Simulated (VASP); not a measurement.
# LiNbO3 (R3c) in VASP: single point with PBE

Aim: the single point of LiNbO3 with PBE.

All numbers are computed with VASP 6.6.1; they aren't measurements. Logs are shortened: lines on timing, memory, paths and dates and some standing lists are left out, and cuts for length are marked.

### Step 1. The cell of the first run

It takes space group R3c (No. 161, trigonal). The conventional cell has a = 5.190 Å, b = 5.190 Å, c = 14.015 Å, α = 90.00°, β = 90.00°, γ = 120.00°. Within 2.8 Å of Li (site symmetry 3) lie 6 O at 2.08 to 2.27 Å. Nb (site symmetry 3) has 6 O at 1.88 to 2.16 Å within 2.5 Å. Within 2.5 Å of O (site symmetry 1) lie 2 Nb at 1.88 to 2.16 Å and 2 Li at 2.08 to 2.27 Å.

### Step 2. Single point, PBE

INCAR reads:

```
SYSTEM = LiNbO3
  PREC = Accurate
  ENCUT = 520
  EDIFF = 1E-6
  ISMEAR = 0
  SIGMA = 0.01
  LREAL = .False.
  LASPH = .True.
  NELM = 60
  ALGO = Normal
  ISIF = 2
  LWAVE = .False.
  LCHARG = .False.
  GGA = PE
  NBANDS = 45
  LUSENCCL = .False.
```

KPOINTS reads:

```
regular mesh
0
Gamma
  4 4 4
  0 0 0
```

POSCAR reads:

```
LiNbO3
1.0
    2.5948371930      1.4981299519      4.6717482614
   -2.5948371930      1.4981299519      4.6717482614
    0.0000000000     -2.9962599038      4.6717482614
Li Nb O
2 2 6
Direct
    0.2816720188      0.2816720188      0.2816720188
    0.7816720188      0.7816720188      0.7816720188
    0.0004490720      0.0004490720      0.0004490720
    0.5004490720      0.5004490720      0.5004490720
    0.1105402833      0.3580509445      0.7211026814
    0.7211026814      0.1105402833      0.3580509445
    0.3580509445      0.7211026814      0.1105402833
    0.2211026814      0.8580509445      0.6105402833
    0.8580509445      0.6105402833      0.2211026814
    0.6105402833      0.2211026814      0.8580509445
```

Potentials or basis: VASP PAW PBE potentials, release 64 (Li_sv, Nb_sv, O).

On the command line:

```console
$ cat potpaw_PBE.64/Li_sv/POTCAR potpaw_PBE.64/Nb_sv/POTCAR potpaw_PBE.64/O/POTCAR > POTCAR
$ mpirun -np 1 vasp_std > vasp.out
```

OUTCAR:

```text
SYSTEM = LiNbO3
   PREC = Accurate
   ENCUT = 520
   EDIFF = 1E-6
   ISMEAR = 0
   LREAL = .False.
   LASPH = .True.
   NELM = 60
   ISIF = 2
   GGA = PE

 ion  position               nearest neighbor table
   1  0.282  0.282  0.282-   9 2.08  10 2.08   8 2.08   6 2.27   7 2.27   5 2.27
   2  0.782  0.782  0.782-   5 2.08   6 2.08   7 2.08  10 2.27   8 2.27   9 2.27
   3  0.000  0.000  0.000-   7 1.88   6 1.88   5 1.88  10 2.16   8 2.16   9 2.16
   4  0.500  0.500  0.500-   8 1.88  10 1.88   9 1.88   6 2.16   7 2.16   5 2.16
   5  0.111  0.358  0.721-   3 1.88   2 2.08   4 2.16   1 2.27
   6  0.721  0.111  0.358-   3 1.88   2 2.08   4 2.16   1 2.27
   7  0.358  0.721  0.111-   3 1.88   2 2.08   4 2.16   1 2.27
   8  0.221  0.858  0.611-   4 1.88   1 2.08   3 2.16   2 2.27
   9  0.858  0.611  0.221-   4 1.88   1 2.08   3 2.16   2 2.27
  10  0.611  0.221  0.858-   4 1.88   1 2.08   3 2.16   2 2.27

  LATTYP: Found a trigonal (rhomboedric) cell.
 ALAT       =     5.5500274980
 COS(alpha) =     0.5628203335

  Lattice vectors:

 A1 = (   2.5948371930,   1.4981299519,   4.6717482614)
 A2 = (  -2.5948371930,   1.4981299519,   4.6717482614)
 A3 = (   0.0000000000,  -2.9962599038,   4.6717482614)

Analysis of symmetry for initial positions (statically):
=====================================================================
 Subroutine PRICEL returns:
 Original cell was already a primitive cell.

 Routine SETGRP: Setting up the symmetry group for a
 trigonal (rhombohedral) supercell.

 Subroutine GETGRP returns: Found  6 space group operations
 (whereof  3 operations were pure point group operations)
 out of a pool of 12 trial point group operations.

The static configuration has the point symmetry C_3 .
 The point group associated with its full space group is C_3v.

Analysis of symmetry for dynamics (positions and initial velocities):
=====================================================================
 Subroutine PRICEL returns:
 Original cell was already a primitive cell.

 Routine SETGRP: Setting up the symmetry group for a
 trigonal (rhombohedral) supercell.

 Subroutine GETGRP returns: Found  6 space group operations
 (whereof  3 operations were pure point group operations)
 out of a pool of 12 trial point group operations.

The dynamic configuration has the point symmetry C_3 .
 The point group associated with its full space group is C_3v.

 Subroutine INISYM returns: Found  6 space group operations
 (whereof  3 operations are pure point group operations),
 and found     1 'primitive' translations

----------------------------------------------------------------------------------------

                                     Primitive cell

  volume of cell :     108.9658

  direct lattice vectors                    reciprocal lattice vectors
     2.594837193  1.498129952  4.671748261     0.192690317  0.111249806  0.071350877
    -2.594837193  1.498129952  4.671748261    -0.192690317  0.111249806  0.071350877
     0.000000000 -2.996259904  4.671748261     0.000000000 -0.222499612  0.071350877

  length of vectors
     5.550027498  5.550027498  5.550027498     0.233660063  0.233660063  0.233660063

  position of ions in fractional coordinates (direct lattice)
     0.281672019  0.281672019  0.281672019
     0.781672019  0.781672019  0.781672019
     0.000449072  0.000449072  0.000449072
     0.500449072  0.500449072  0.500449072
     0.110540283  0.358050945  0.721102681
     0.721102681  0.110540283  0.358050945
     0.358050945  0.721102681  0.110540283
     0.221102681  0.858050945  0.610540283
     0.858050945  0.610540283  0.221102681
     0.610540283  0.221102681  0.858050945

  ion indices of the primitive-cell ions
   primitive index   ion index
                 1           1
                 2           2
                 3           3
                 4           4
                 5           5
                 6           6
                 7           7
                 8           8
                 9           9
                10          10

----------------------------------------------------------------------------------------

 KPOINTS: regular mesh

Automatic generation of k-mesh.
 Grid dimensions read from file:
 generate k-points for:    4    4    4

 Generating k-lattice:

  Cartesian coordinates                     Fractional coordinates (reciprocal lattice)
     0.048172579  0.027812452  0.017837719     0.250000000 -0.000000000  0.000000000
    -0.048172579  0.027812452  0.017837719    -0.000000000  0.250000000  0.000000000
     0.000000000 -0.055624903  0.017837719     0.000000000  0.000000000  0.250000000

  Length of vectors
     0.058415016  0.058415016  0.058415016

  Shift w.r.t. Gamma in fractional coordinates (k-lattice)
     0.000000000  0.000000000  0.000000000

 Subroutine IBZKPT returns following result:
 ===========================================

 Found     13 irreducible k-points:

 Following reciprocal coordinates:
            Coordinates               Weight
  0.000000  0.000000  0.000000      1.000000
  0.250000  0.000000  0.000000      6.000000
  0.500000  0.000000  0.000000      3.000000
  0.250000  0.250000  0.000000      6.000000
  0.500000  0.250000  0.000000     12.000000
 -0.250000  0.250000  0.000000      6.000000
  0.500000  0.500000  0.000000      3.000000
  0.250000  0.250000  0.250000      2.000000
  0.500000  0.250000  0.250000      6.000000
 -0.250000  0.250000  0.250000      6.000000
  0.500000  0.500000  0.250000      6.000000
 -0.250000  0.500000  0.250000      6.000000
  0.500000  0.500000  0.500000      1.000000
   k-points           NKPTS =     13   k-points in BZ     NKDIM =     13   number of bands    NBANDS=     45
   number of dos      NEDOS =    301   number of ions     NIONS =     10
   total plane-waves  NPLWV =  74088
   dimension x,y,z NGX =    42 NGY =   42 NGZ =   42
   dimension x,y,z NGXF=    84 NGYF=   84 NGZF=   84
   ions per type =               2   2   6
   NGX,Y,Z   is equivalent  to a cutoff of  12.58, 12.58, 12.58 a.u.
   NGXF,Y,Z  is equivalent  to a cutoff of  25.16, 25.16, 25.16 a.u.
 SYSTEM =  LiNbO3
   PREC   = accura    normal or accurate (medium, high low for compatibility)
   ISTART =      0    job   : 0-new  1-cont  2-samecut
   ICHARG =      2    charge: 1-file 2-atom 10-const
   ISPIN  =      1    spin polarized calculation?
   LNONCOLLINEAR =      F non collinear calculations
   LSORBIT =      F    spin-orbit coupling
   LASPH  =      T    aspherical Exc in radial PAW
   ENCUT  =  520.0 eV  38.22 Ry    6.18 a.u.  10.32 10.32 10.32*2*pi/ulx,y,z
   NELM   =     60;   NELMIN=  2; NELMDL= -5     # of ELM steps
   EDIFF  = 0.1E-05   stopping-criterion for ELM
   LREAL  =      F    real-space projection
   EDIFFG = 0.1E-04   stopping-criterion for IOM
   NSW    =      0    number of steps for IOM
   IBRION =     -1    ionic relax: 0-MD 1-quasi-New 2-CG
   NFREE  =      0    steps in history (QN), initial steepest desc. (CG)
   ISIF   =      2    stress and relaxation
   ISYM   =      2    0-nonsym 1-usesym 2-fastsym
   POTIM  = 0.5000    time-step for ionic-motion
   TEBEG  =    0.0;   TEEND  =   0.0 temperature during run
   PSTRESS=    0.0 pullay stress
   NELECT =      68.0000    total number of electrons
   NUPDOWN=      -1.0000    fix difference up-down
   EMIN   =  10.00;   EMAX   =-10.00  energy-range for DOS
   EFERMI =   0.00;   METHOD = LEGACY
   ISMEAR =     0;   SIGMA  =   0.01  broadening in eV -4-tet -1-fermi 0-gaus
   EFERMI_NEDOS =   21; number of points for ismear=-14 and -15
   IALGO  =     38    algorithm
   IMIX   =      4    mixing-type and parameters
     AMIX     =   0.40;   BMIX     =  1.00
     AMIX_MAG =   1.60;   BMIX_MAG =  1.00
  volume/ion in A,a.u.               =      10.90        73.53
  Fermi-wavevector in a.u.,A,eV,Ry     =   1.398989  2.643706 26.628927  1.957171
  Thomas-Fermi vector in A             =   2.522093
   LORBIT       =      0    0 simple, 1 ext, 2 COOP (PROOUT), +10 PAW based schemes
   GGA     = PE    functional components
   LHFCALC =     F    Hartree Fock is set to
   AEXX    =    0.0000 exact exchange contribution
   IVDW    =     0    specifies the selected vdW correction
   LEPSILON=     F    determine dielectric tensor
   LRPA    =     F    only Hartree local field effects (RPA)
 non-spin polarized calculation
 Gauss-broadening in eV      SIGMA  =   0.01
  energy-cutoff  :      520.00
  volume of cell :      108.97
 maximum number of plane-waves:      2957
 NGX is ok and might be reduce to    42
   NGX = 21   NGY = 21   NGZ = 21

 number of electron      67.9999999 magnetization

 Free energy of the ion-electron system (eV)
  ---------------------------------------------------
  ext. energy  EPLUGINS =         0.00000000
  ---------------------------------------------------
  free energy    TOTEN  =       -80.04199565 eV

  energy without entropy =      -80.04199565  energy(sigma->0) =      -80.04199565

 E-fermi :   3.4476     XC(G=0): -10.6676

 val. band max:        3.3194667491   @ k =   0.0000   0.0000   0.0000
 cond. band min:       6.8698998294   @ k =   0.5000   0.2500   0.0000
 fundamental gap:      3.5504330804
 Fermi energy:         3.4476460271

 k-point     1 :       0.0000    0.0000    0.0000
  band No.  band energies     occupation
      1     -50.9122      2.00000
      2     -50.8989      2.00000
      3     -39.3435      2.00000
      4     -39.3413      2.00000
      5     -27.1854      2.00000
      6     -27.1854      2.00000
[... 37 lines left out ...]
     44      13.0356      0.00000
     45      13.0411      0.00000

 k-point     2 :       0.2500    0.0000    0.0000
  band No.  band energies     occupation
      1     -50.9102      2.00000
      2     -50.9008      2.00000
      3     -39.3432      2.00000
      4     -39.3417      2.00000
      5     -27.1677      2.00000
      6     -27.1655      2.00000
[... 520 lines left out ...]
 k-point    13 :       0.5000    0.5000    0.5000
  band No.  band energies     occupation
      1     -50.9055      2.00000
      2     -50.9055      2.00000
      3     -39.3424      2.00000
      4     -39.3424      2.00000
      5     -27.1153      2.00000
      6     -27.1153      2.00000
[... 37 lines left out ...]
     44      12.1068      0.00000
     45      12.3540      0.00000

------------------------ aborting loop because EDIFF is reached ----------------------------------------

  FORCE on cell =-STRESS in cart. coord.  units (eV):
  Direction    XX          YY          ZZ          XY          YZ          ZX
  --------------------------------------------------------------------------------------
  -------------------------------------------------------------------------------------
  Total       -0.2020308     -0.2020308     -0.2044974      0.0000000      0.0000000      0.0000000
  in kB       -2.9705576     -2.9705576     -3.0068247      0.0000000      0.0000000      0.0000000
  external PRESSURE =      -2.9826467 kB  Pullay stress =       0.0000000 kB

 VOLUME and BASIS-vectors are now :
 -----------------------------------------------------------------------------
  energy-cutoff  :      520.00
  volume of cell :      108.97
      direct lattice vectors                 reciprocal lattice vectors
     2.594837193  1.498129952  4.671748261     0.192690317  0.111249806  0.071350877
    -2.594837193  1.498129952  4.671748261    -0.192690317  0.111249806  0.071350877
     0.000000000 -2.996259904  4.671748261     0.000000000 -0.222499612  0.071350877

 POSITION                                       TOTAL-FORCE (eV/Angst)
 -----------------------------------------------------------------------------------
      0.00000      0.00000      3.94770         0.000000      0.000000      0.002490
      0.00000      0.00000     10.95532         0.000000      0.000000      0.002490
      0.00000      0.00000      0.00629         0.000000      0.000000     -0.024828
      0.00000      0.00000      7.01392         0.000000      0.000000     -0.024828
     -0.64225     -1.45860      5.55795         0.007852      0.001716      0.007446
      1.58431      0.17310      5.55795        -0.005412      0.005942      0.007446
     -0.94206      1.28550      5.55795        -0.002440     -0.007658      0.007446
     -1.65278     -0.21263      7.89382         0.002440     -0.007658      0.007446
      0.64225      1.53766      7.89382        -0.007852      0.001716      0.007446
      1.01053     -1.32503      7.89382         0.005412      0.005942      0.007446
 -----------------------------------------------------------------------------------
    total drift:                                0.000000     -0.000001     -0.000613

  FREE ENERGIE OF THE ION-ELECTRON SYSTEM (eV)
  ---------------------------------------------------
  free  energy   TOTEN  =       -80.0419956478 eV

  energy  without entropy=      -80.0419956478  energy(sigma->0) =      -80.04199565
```

Wall time 69 s (1 × NVIDIA H100 80GB with 1 thread of Intel Xeon Platinum 8481C at 2.70GHz (Sapphire Rapids), shared host); peak memory 1.2 GiB.

What came out:

```yaml
Free_energy: -80.0420 eV
Largest_force: 0.025 eV/Å
Band_gap_on_the_k_mesh: 3.55 eV, indirect (least direct gap 3.58 eV)
```

Forces in eV/Å, atoms in the order of the input:
```
Li   0.000  0.000  0.002
Li   0.000  0.000  0.002
Nb   0.000  0.000 -0.025
Nb   0.000  0.000 -0.025
O    0.008  0.002  0.007
O   -0.005  0.006  0.007
O   -0.002 -0.008  0.007
O    0.002 -0.008  0.007
O   -0.008  0.002  0.007
O    0.005  0.006  0.007
```

Levels at points of the mesh, in eV from the valence-band top:
| k point | band 31 | band 32 | band 33 | band 34 | band 35 | band 36 | band 37 | band 38 |
| --- | --- | --- | --- | --- | --- | --- | --- | --- |
| (0.00, 0.00, 0.00) | -0.70 | -0.50 | 0.00 | 0.00 | 3.58 | 3.58 | 4.03 | 5.07 |
| (0.50, 0.00, 0.00) | -0.30 | -0.30 | -0.21 | -0.21 | 3.83 | 3.83 | 4.64 | 4.64 |
| (0.50, 0.50, 0.00) | -0.68 | -0.67 | -0.50 | -0.19 | 3.66 | 4.09 | 4.53 | 4.58 |
| (0.50, 0.50, 0.50) | -0.31 | -0.31 | -0.31 | -0.31 | 4.55 | 4.55 | 4.76 | 4.76 |

Caveat: the cutoff is under 1.25 times the usual one of these potentials, so pressure, stress and relaxed cells hold a basis-set (Pulay) error. Expect the measured gap to be larger: semilocal functionals such as PBE lack the derivative discontinuity.
